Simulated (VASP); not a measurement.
# Mg3Sb2 (P-3m1) in VASP: relaxation of cell and atoms with PBE

Aim: the relaxation of cell and atoms of Mg3Sb2 with PBE.

Everything below comes from runs of VASP 6.6.1. Logs are shortened: lines on timing, memory, paths and dates and some standing lists are left out, and cuts for length are marked.

## 1. The cell of the first run

Symmetry: P-3m1, No. 164, trigonal system. The conventional cell has a = 4.594 Å, b = 4.594 Å, c = 7.274 Å, α = 90.00°, β = 90.00°, γ = 120.00°. Within 3.8 Å of Mg (site symmetry 3m) lie 4 Sb at 2.85 to 2.96 Å and 6 Mg at 3.27 to 3.77 Å. Mg (site symmetry -3m) has 6 Sb at 3.12 Å and 6 Mg at 3.77 Å within 4.1 Å. Sb (site symmetry 3m) has 7 Mg at 2.85 to 3.12 Å within 3.8 Å.

## 2. Relaxation of cell and atoms, PBE, non-collinear spin, zero start, spin-orbit coupling

File INCAR:

```
PREC = Accurate ; ENCUT = 600
EDIFF = 1E-7 ; ISMEAR = 0
SIGMA = 0.01 ; LREAL = F
LASPH = T ; NELM = 200
ALGO = Normal ; ISIF = 3
LWAVE = F ; LCHARG = F
LNONCOLLINEAR = T ; MAGMOM = 0 0 0 0 0 0 0 0 0 0 0 0 0 0 0
LORBIT = 11 ; LSORBIT = T
GGA_COMPAT = F ; LORBMOM = T
GGA = PE ; IBRION = 2
NSW = 80 ; EDIFFG = -0.001
NELMIN = 4 ; KPAR = 4
```

File KPOINTS:

```
Automatic mesh
0
Gamma
  9 9 6
```

File POSCAR:

```
Mg3Sb2
1.0
    4.5941350454      0.0000000000      0.0000000000
   -2.2970675227      3.9786376577      0.0000000000
    0.0000000000      0.0000000000      7.2736022899
Mg Sb
3 2
Direct
    0.3333333333      0.6666666667      0.6319871900
    0.6666666667      0.3333333333      0.3680128100
    0.0000000000      0.0000000000      0.0000000000
    0.3333333333      0.6666666667      0.2256187357
    0.6666666667      0.3333333333      0.7743812643
```

Potentials or basis: VASP PAW PBE potentials, release 64 (Mg, Sb).

On the command line:

```sh
cat potpaw_PBE.64/Mg/POTCAR potpaw_PBE.64/Sb/POTCAR > POTCAR
mpirun -np 4 vasp_ncl > vasp.out
```

OUTCAR:

```text
PREC = Accurate
   ENCUT = 600
   EDIFF = 1E-7
   ISMEAR = 0
   LREAL = F
   LASPH = T
   NELM = 200
   ISIF = 3
   LNONCOLLINEAR = T
   LORBIT = 11
   LSORBIT = T
   GGA = PE
   IBRION = 2
   NSW = 80
   EDIFFG = -0.001
   NELMIN = 4

 ion  position               nearest neighbor table
   1  0.333  0.667  0.632-   5 2.85   5 2.85   5 2.85   4 2.96   2 3.27   2 3.27   2 3.27
   2  0.667  0.333  0.368-   4 2.85   4 2.85   4 2.85   5 2.96   1 3.27   1 3.27   1 3.27
   3  0.000  0.000  0.000-   4 3.12   5 3.12   4 3.12   5 3.12   5 3.12   4 3.12
   4  0.333  0.667  0.226-   2 2.85   2 2.85   2 2.85   1 2.96   3 3.12   3 3.12   3 3.12
   5  0.667  0.333  0.774-   1 2.85   1 2.85   1 2.85   2 2.96   3 3.12   3 3.12   3 3.12

  LATTYP: Found a hexagonal cell.
 ALAT       =     4.5941350454
 C/A-ratio  =     1.5832365000

  Lattice vectors:

 A1 = (   4.5941350454,   0.0000000000,   0.0000000000)
 A2 = (  -2.2970675227,   3.9786376577,   0.0000000000)
 A3 = (   0.0000000000,   0.0000000000,   7.2736022899)

Analysis of symmetry for initial positions (statically):
=====================================================================
 Subroutine PRICEL returns:
 Original cell was already a primitive cell.

 Routine SETGRP: Setting up the symmetry group for a
 hexagonal supercell.

 Subroutine GETGRP returns: Found 12 space group operations
 (whereof 12 operations were pure point group operations)
 out of a pool of 24 trial point group operations.

The static configuration has the point symmetry D_3d.

Analysis of symmetry for dynamics (positions and initial velocities):
=====================================================================
 Subroutine PRICEL returns:
 Original cell was already a primitive cell.

 Routine SETGRP: Setting up the symmetry group for a
 hexagonal supercell.

 Subroutine GETGRP returns: Found 12 space group operations
 (whereof 12 operations were pure point group operations)
 out of a pool of 24 trial point group operations.

The dynamic configuration has the point symmetry D_3d.

Analysis of structural, dynamic, and magnetic symmetry:
=====================================================================
 Subroutine PRICEL returns:
 Original cell was already a primitive cell.

 Routine SETGRP: Setting up the symmetry group for a
 hexagonal supercell.

 Subroutine GETGRP returns: Found 12 space group operations
 (whereof 12 operations were pure point group operations)
 out of a pool of 24 trial point group operations.

The overall configuration has the point symmetry D_3d.

 Subroutine INISYM returns: Found 12 space group operations
 (whereof 12 operations are pure point group operations),
 and found     1 'primitive' translations

----------------------------------------------------------------------------------------

                                     Primitive cell

  volume of cell :     132.9498

  direct lattice vectors                    reciprocal lattice vectors
     4.594135045  0.000000000  0.000000000     0.217668830  0.125671158  0.000000000
    -2.297067523  3.978637658  0.000000000     0.000000000  0.251342315  0.000000000
     0.000000000  0.000000000  7.273602290     0.000000000  0.000000000  0.137483459

  length of vectors
     4.594135045  4.594135045  7.273602290     0.251342315  0.251342315  0.137483459

  position of ions in fractional coordinates (direct lattice)
     0.333333333  0.666666667  0.631987190
     0.666666667  0.333333333  0.368012810
     0.000000000  0.000000000  0.000000000
     0.333333333  0.666666667  0.225618736
[... 125 lines left out ...]

 number of electron      16.0000000 magnetization      -0.0000000     -0.0000000      0.0000000

 Free energy of the ion-electron system (eV)
  ---------------------------------------------------
  ext. energy  EPLUGINS =         0.00000000
  ---------------------------------------------------
  free energy    TOTEN  =       -14.76552025 eV

  energy without entropy =      -14.76547663  energy(sigma->0) =      -14.76549844

------------------------ aborting loop because EDIFF is reached ----------------------------------------

  FORCE on cell =-STRESS in cart. coord.  units (eV):
  Direction    XX          YY          ZZ          XY          YZ          ZX
  --------------------------------------------------------------------------------------
  -------------------------------------------------------------------------------------
  Total        0.0835159      0.0835159      0.0545812     -0.0000000     -0.0000000     -0.0000000
  in kB        1.0064499      1.0064499      0.6577583     -0.0000000     -0.0000000     -0.0000000
  external PRESSURE =       0.8902194 kB  Pullay stress =       0.0000000 kB
[... 233 lines left out ...]
 number of electron      16.0000000 magnetization       0.0000000     -0.0000000     -0.0000000

 number of electron      16.0000000 magnetization       0.0000000     -0.0000000      0.0000000

 Free energy of the ion-electron system (eV)
  ---------------------------------------------------
  ext. energy  EPLUGINS =         0.00000000
  ---------------------------------------------------
  free energy    TOTEN  =       -14.76561051 eV

  energy without entropy =      -14.76556688  energy(sigma->0) =      -14.76558870

 E-fermi :   4.4245     XC(G=0):  -8.7318

 val. band max:        4.3303200417   @ k =   0.1111  -0.0000   0.0000
 cond. band min:       4.4313585992   @ k =   0.0000   0.4444   0.3333
 fundamental gap:      0.1010385576
 Fermi energy:         4.4245178944

 k-point     1 :       0.0000    0.0000    0.0000
  band No.  band energies     occupation
      1      -5.8835      1.00000
      2      -5.8835      1.00000
      3      -4.6646      1.00000
      4      -4.6646      1.00000
      5      -0.5324      1.00000
      6      -0.5324      1.00000
[... 637 lines left out ...]
     23       7.7366      0.00000
     24       7.7366      0.00000

 [... further k-points ...]
[... 5 lines left out ...]
  --------------------------------------------------------------------------------------
  -------------------------------------------------------------------------------------
  Total       -0.0010120     -0.0010120      0.0005553      0.0000000      0.0000000     -0.0000000
  in kB       -0.0121736     -0.0121736      0.0066799      0.0000000      0.0000000     -0.0000000
  external PRESSURE =      -0.0058891 kB  Pullay stress =       0.0000000 kB
[... 20 lines left out ...]
  FREE ENERGIE OF THE ION-ELECTRON SYSTEM (eV)
  ---------------------------------------------------
  free  energy   TOTEN  =       -14.7656105066 eV

  energy  without entropy=      -14.7655668840  energy(sigma->0) =      -14.76558870

 reached required accuracy - stopping structural energy minimisation

 orbital moment (x)

 # of ion     p       d       tot
 ----------------------------------------
  1         0.000   0.000   0.000
  2         0.000   0.000   0.000
  3         0.000   0.000   0.000
  4         0.000   0.000   0.000
  5         0.000   0.000   0.000
 ----------------------------------------
            0.000   0.000   0.000

 orbital moment (y)

 # of ion     p       d       tot
 ----------------------------------------
  1        -0.000   0.000   0.000
  2         0.000  -0.000  -0.000
  3         0.000   0.000   0.000
  4         0.000  -0.000   0.000
  5         0.000  -0.000  -0.000
 ----------------------------------------
            0.000  -0.000   0.000

 orbital moment (z)

 # of ion     p       d       tot
 ----------------------------------------
  1        -0.000  -0.000  -0.000
  2        -0.000  -0.000  -0.000
  3         0.000  -0.000   0.000
  4         0.000   0.000   0.000
  5         0.000   0.000   0.000
 ----------------------------------------
           -0.000   0.000  -0.000

 Spin-Orbit-Coupling matrix elements

 Ion:    1  E_soc:     -0.0001308
 l=   1
     0.0000000    -0.0000234    -0.0000186
    -0.0000234     0.0000000    -0.0000234
    -0.0000186    -0.0000234     0.0000000
 l=   2
     0.0000000     0.0000000     0.0000000     0.0000000    -0.0000000
     0.0000000     0.0000000    -0.0000000     0.0000000     0.0000000
     0.0000000    -0.0000000     0.0000000    -0.0000000     0.0000000
     0.0000000     0.0000000    -0.0000000     0.0000000     0.0000000
    -0.0000000     0.0000000     0.0000000     0.0000000     0.0000000
 l=   3
     0.0000000     0.0000000     0.0000000     0.0000000     0.0000000     0.0000000     0.0000000
     0.0000000     0.0000000     0.0000000     0.0000000     0.0000000     0.0000000     0.0000000
     0.0000000     0.0000000     0.0000000     0.0000000     0.0000000     0.0000000     0.0000000
     0.0000000     0.0000000     0.0000000     0.0000000     0.0000000     0.0000000     0.0000000
[... 69 lines left out ...]
 l=   2
     0.0000000    -0.0000119     0.0000000    -0.0000119    -0.0000399
    -0.0000119     0.0000000    -0.0000341    -0.0000140    -0.0000119
     0.0000000    -0.0000341     0.0000000    -0.0000341     0.0000000
    -0.0000119    -0.0000140    -0.0000341     0.0000000    -0.0000119
    -0.0000399    -0.0000119     0.0000000    -0.0000119     0.0000000
 l=   3
     0.0000000     0.0000000     0.0000000     0.0000000     0.0000000     0.0000000     0.0000000
     0.0000000     0.0000000     0.0000000     0.0000000     0.0000000     0.0000000     0.0000000
     0.0000000     0.0000000     0.0000000     0.0000000     0.0000000     0.0000000     0.0000000
     0.0000000     0.0000000     0.0000000     0.0000000     0.0000000     0.0000000     0.0000000
     0.0000000     0.0000000     0.0000000     0.0000000     0.0000000     0.0000000     0.0000000
     0.0000000     0.0000000     0.0000000     0.0000000     0.0000000     0.0000000     0.0000000
     0.0000000     0.0000000     0.0000000     0.0000000     0.0000000     0.0000000     0.0000000

 total charge

# of ion       s       p       d       tot
------------------------------------------
    1        0.183   0.129   0.022   0.334
    2        0.183   0.129   0.022   0.334
    3        0.153   0.096   0.018   0.267
    4        1.121   1.404   0.012   2.537
    5        1.121   1.404   0.012   2.537
--------------------------------------------------
tot          2.761   3.162   0.086   6.009

 magnetization (x)

# of ion       s       p       d       tot
------------------------------------------
    1        0.000   0.000  -0.000   0.000
    2        0.000   0.000   0.000   0.000
    3        0.000   0.000   0.000   0.000
    4       -0.000   0.000   0.000  -0.000
    5        0.000  -0.000   0.000  -0.000
--------------------------------------------------
tot          0.000  -0.000   0.000   0.000

 magnetization (y)

# of ion       s       p       d       tot
------------------------------------------
    1        0.000  -0.000   0.000   0.000
    2       -0.000  -0.000   0.000  -0.000
    3       -0.000   0.000   0.000  -0.000
    4        0.000  -0.000  -0.000  -0.000
    5        0.000  -0.000   0.000  -0.000
--------------------------------------------------
tot         -0.000  -0.000  -0.000  -0.000

 magnetization (z)

# of ion       s       p       d       tot
------------------------------------------
    1        0.000   0.000   0.000   0.000
    2        0.000   0.000   0.000   0.000
    3        0.000  -0.000   0.000  -0.000
    4        0.000   0.000   0.000   0.000
    5        0.000   0.000   0.000   0.000
--------------------------------------------------
tot          0.000  -0.000   0.000  -0.000
```

Wall time 6.9 min (4 MPI ranks of Intel Xeon 6975P-C (Granite Rapids), shared host); peak memory 0.99 GiB.

What came out:

```yaml
Free_energy: -14.7656 eV
Relaxed_volume: 26.64 Å³/atom
Relaxed_cell: a = 4.598 Å, b = 4.598 Å, c = 7.274 Å, α = 90.00°, β = 90.00°, γ = 120.00°
Space_group_after_relaxing_to_0.1_Å: P-3m1 (No. 164)
Energy_gained_by_relaxing: 0.0 meV/atom
Ionic_steps: 7
Pressure_after_relaxing: 0.0 GPa
Net_moment: 0.00 μB per cell
Valence_electrons_inside_the_program's_atomic_spheres: Mg 0.33, 0.27 (each value once); Sb 2.54
```

Final structure:
```
Mg Sb
1.0
     4.59792    0.00000    0.00000
    -2.29896    3.98192    0.00000
     0.00000    0.00000    7.27442
Mg Sb
3 2
Direct
  0.33333 0.66667 0.63205
  0.66667 0.33333 0.36795
  0.00000 0.00000 0.00000
  0.33333 0.66667 0.22537
  0.66667 0.33333 0.77463
```

Moments on the atoms (μB; x, y, z):
```
Mg  0.00 0.00 0.00
Mg  0.00 0.00 0.00
Mg  0.00 0.00 0.00
Sb  0.00 0.00 0.00
Sb  0.00 0.00 0.00
```
